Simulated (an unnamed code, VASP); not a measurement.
## Be31C17 (C_Be) in two plane-wave programs

Aim: how closely do two programs agree when they are given the same cell, functional and k mesh? The cell is taken from a series of runs on this material, whose earlier steps may have relaxed, scaled, displaced or heated it; both programs get it as it stands.

Method: plane waves, with VASP 6.6.1 beside it; PBE0, in the unnamed code.

In doubt: a hybrid run on one k-point (step 3), which bears on gaps, levels and energies.

## (1) The structure

The cell holds 48 atoms: 31 Be and 17 C. Its edges and angles: a = 7.497 Å, b = 7.497 Å, c = 7.497 Å, α = 109.5°, β = 109.5°, γ = 109.5°. It derives from Be2C (Be2C (Fm-3m)). Nearest the centre at fractional (0.250, 0.500, 0.500): C32 at 0.68 Å, C38 at 1.67 Å, C35 at 1.67 Å, C39 at 1.68 Å, Be26 at 2.07 Å, Be23 at 2.07 Å, Be27 at 2.08 Å, C44 at 2.09 Å.

As a file:

```xyz
48
Lattice="-4.3284 4.3284 4.3284 4.3284 -4.3284 4.3284 4.3284 4.3284 -4.3284" Properties=species:S:1:pos:R:3 pbc="T T T"
Be    1.0816    1.0799   -1.0749
Be    5.4101    3.2443   -3.2394
Be    5.4089    1.0616   -1.0178
Be    5.4088   -1.0269    1.0706
Be    7.5103    1.0883    1.0974
Be    3.2269    3.2432   -1.0176
Be    3.2270   -1.0267    3.2523
Be    1.1260    5.4528   -1.0308
Be    1.1386    3.2431    1.0707
Be    1.1387    1.0617    3.2523
Be    1.1259   -1.0398    5.4619
Be    3.2538    1.0882    5.3536
Be   -1.0831    3.2443    3.2533
Be    3.2538    5.3448    1.0974
Be    3.2895    3.2889    3.2979
Be    3.2265    3.2719   -3.2242
Be   -1.0803    5.4107    3.1460
Be   -1.0803    3.1371    5.4199
Be    7.5550    1.0950   -1.0475
Be    5.3477   -1.0225    3.1911
Be    0.9741    1.0824    1.0916
Be    5.3476    3.1821   -1.0135
Be    5.3175    1.1576    1.1668
Be   -1.0680    3.2717    1.0696
Be    3.2604    5.3892   -1.0476
Be    3.3232    3.1521    1.1671
Be    3.3233    1.1580    3.1609
Be   -3.1804    3.3112    3.3206
Be    1.1090    5.3889    1.1041
Be    1.1426    3.1826    3.1916
Be    1.1090    1.0950    5.3980
C     2.8502    0.6843    0.6933
C    -0.0145    0.0423    0.0513
C     0.0119    6.5030    2.1525
C     4.1913    0.1031    0.1122
C     0.0118    2.1435    6.5121
C     2.1484    4.3094   -2.1031
C     2.2690    2.0254    0.1125
C     2.2689    0.1033    2.0345
C     2.1485   -2.1120    4.3185
C     0.0536    4.3091   -0.0080
C    -0.0193    2.1745    2.1837
C     0.0534   -0.0171    4.3183
C     4.4486    2.2831    2.2921
C    -2.1204    4.3707    2.1574
C    -2.1204    2.1484    4.3798
C     2.1464    4.3115    2.2255
C     2.1464    2.2164    4.3205
```

## (2) VASP: single point, PBE0

With cell and atoms fixed, the geometry can't cause a difference; cores, projectors, grids and the points listed under the comparison can.

Lines of VASP's logs that name or quote its potential files are left out.

The run reads the wave functions of an earlier VASP run, which isn't shown here.

The input, INCAR:

```
SYSTEM = Be31C17
PREC = Accurate
ENCUT = 520
EDIFF = 1E-06
NELM = 100
ISMEAR = -1
SIGMA = 0.01
LREAL = Auto
ALGO = Normal
LHFCALC = .TRUE.
AEXX = 0.25
GGA = PE
LASPH = .TRUE.
NBANDS = 98
PRECFOCK = Fast
LORBIT = 11
LWAVE = .FALSE.
LCHARG = .FALSE.
ISIF = 2
```

The input, POSCAR:

```
Be31C17
1.0
   -4.3283941192      4.3283941192      4.3283941192
    4.3283941192     -4.3283941192      4.3283941192
    4.3283941192      4.3283941192     -4.3283941192
Be C
31 17
Direct
    0.0005713123      0.0007750325      0.2496916258
    0.0005703029      0.2507496103      0.9997184543
    0.0050626078      0.5072468402      0.7474559605
    0.0050518946      0.7484809816      0.5061812997
    0.2524812163      0.9943234270      0.9932777216
    0.2570917645      0.2552071787      0.7474046287
    0.2570945542      0.7484643487      0.2541638817
    0.5108213601      0.0109979640      0.7599617689
    0.4983219120      0.2552190946      0.5061629932
    0.4983352457      0.5072334926      0.2541853294
    0.5108166958      0.7609970582      0.0099457247
    0.7441323605      0.9942905465      0.5015679416
    0.7505781512      0.2506894216      0.2496459274
    0.7441736037      0.5026310984      0.9932693596
    0.7608818507      0.7609550193      0.7599106596
    0.0055071347      0.0002653559      0.7506709279
    0.9884334032      0.2386158298      0.5002224356
    0.9884671187      0.5012865381      0.2375917574
    0.0054944129      0.7517213331      0.9992185564
    0.2505070080      0.9863759972      0.4996305612
    0.2511313603      0.2386203936      0.2375616545
    0.2505147664      0.5006669666      0.9853251445
    0.2685069285      0.7490343737      0.7479801893
    0.5014922703      0.0001787384      0.2545626874
    0.5015160592      0.2556107253      0.9991639946
    0.4989422595      0.5187043918      0.7480053563
    0.4988978901      0.7490275397      0.5176625996
    0.7660831197      0.0161892839      0.0151073356
    0.7500516034      0.2556538481      0.7506192059
    0.7363173372      0.5006637050      0.4996229691
    0.7500486547      0.7516629085      0.2545969362
    0.1591358527      0.4093277704      0.4082947506
    0.0108087611      0.0042503405      0.0032080092
    0.9998567033      0.2500236053      0.7525738518
    0.0248738805      0.4971267227      0.4960741919
    0.9998581428      0.7536128745      0.2489658995
    0.2548633903      0.0052315757      0.7459787376
    0.2469653518      0.2751008674      0.4960666162
    0.2469552596      0.4971158751      0.2740331543
    0.2548846572      0.7470366910      0.0042156328
    0.4968502912      0.0052729585      0.5039695496
    0.5034378854      0.2500229597      0.2489651130
    0.4968550009      0.5050009881      0.0041932265
    0.5285082538      0.7786571704      0.7776145285
    0.7541032543      0.0042690678      0.2599499354
    0.7541136345      0.2610001188      0.0032348049
    0.7551299540      0.5050302592      0.7459916082
    0.7551243138      0.7470357097      0.5039783495
```

The input, KPOINTS:

```
Automatic mesh
0
Gamma
1 1 1
0 0 0
```

PAW data sets: Be and C (PBE family, release 64).

Run with:

```bash
$ export OMP_NUM_THREADS=3
$ mpirun -np 1 vasp_gam
```

Numbers of over 12 decimals in the logs are rounded to 6 here.

Output:

```text
[banner, memory and clock lines left out]
running    1 mpi-ranks, on    1 nodes
[...]
Offloading initialized ...    1 GPUs detected
[...]
LDA part: xc-table for (Slater+PW92), standard interpolation
 found WAVECAR, reading the header
 POSCAR, INCAR and KPOINTS ok, starting setup
[...]
reading WAVECAR
 the WAVECAR file was read successfully
 initial charge from wavefunction
 entering main loop
       N       E                     dE             d eps       ncg     rms          rms(c)
DAV:   1    -0.316571733928E+03   -0.31657E+03   -0.33949E+00   216   0.761E+00    0.182E+00
DAV:   2    -0.316599156494E+03   -0.27423E-01   -0.72930E-02   248   0.917E-01    0.131E+00
DAV:   3    -0.316594366830E+03    0.47897E-02   -0.69602E-03   232   0.215E-01    0.737E-01
DAV:   4    -0.316592391561E+03    0.19753E-02   -0.15661E-03   248   0.116E-01    0.420E-01
[...]
DAV:   9    -0.316591332723E+03    0.59327E-05   -0.56191E-06   232   0.790E-03    0.226E-02
DAV:  10    -0.316591331373E+03    0.13498E-05   -0.92300E-07   128   0.395E-03    0.130E-02
DAV:  11    -0.316591331362E+03    0.11282E-07   -0.65792E-07   128   0.305E-03
   1 F= -.31659133E+03 E0= -.31659133E+03  d E =-.271025E-13
```

Parts of OUTCAR (step 2):

```text
  Total       -5.1899521     -5.1757103     -5.1643659      6.1276486      6.1198183      6.1260897
  in kB      -25.6350133    -25.5646680    -25.5086341     30.2666289     30.2279518     30.2589286
  external PRESSURE =     -25.5694384 kB  Pullay stress =       0.0000000 kB

 POSITION                                       TOTAL-FORCE (eV/Angst)
 -----------------------------------------------------------------------------------
      1.08165      1.07988     -1.07494         0.020997      0.006672      0.020139
      5.41005      3.24430     -3.23936         0.020676      0.021167      0.006420
      5.40894      1.06163     -1.01781        -0.021130      0.032209     -0.014903
      5.40881     -1.02690      1.07064        -0.020004     -0.014785      0.031704
      7.51028      1.08831      1.09736         0.029863      0.006571      0.005529
      3.22690      3.24322     -1.01763         0.033026     -0.020838     -0.014981
      3.22696     -1.02672      3.25233         0.032470     -0.014708     -0.022182
      1.12598      5.45285     -1.03077         0.001982      0.029475      0.005958
      1.13863      3.24312      1.07075        -0.014784     -0.020833      0.030753
      1.13873      1.06170      3.25228        -0.015764      0.030650     -0.021614
      1.12593     -1.03983      5.46186         0.002076      0.006424      0.029857
      3.25377      1.08820      5.35360         0.007937      0.007613      0.031651
     -1.08315      3.24428      3.25331         0.006163      0.020744      0.020125
      3.25377      5.34475      1.09740         0.007910      0.030822      0.005163
[...]
-----------------------------------------------------------------------------------
    total drift:                                0.007339     -0.010671      0.007515

  FREE ENERGIE OF THE ION-ELECTRON SYSTEM (eV)
  ---------------------------------------------------
  free  energy   TOTEN  =      -316.5913313615 eV

  energy  without entropy=     -316.5913313615  energy(sigma->0) =     -316.59133136

[... 3 further parts left out ...]
[key lines of the parts left out:]
E-fermi :   7.6080
```

The run ends at a pressure of -2.56 GPa, with forces up to 0.075 eV/Å.

(Continued in part 2 of 2.)

[Lines on the potential files, build, host, timing and source positions are cut from VASP's logs without a mark.]

[Logs are printed without paths, hosts, clocks, repeated set-up lines and the standing remarks that a program may print on its own settings, such as how far it seeks lower states.]

[Hosts, paths, dates, database ids (printed as entryN), source tags and the programs' standing remarks are cut or masked in the printed files.]

[VASP runs that did not converge can be left out without a line of their own.]
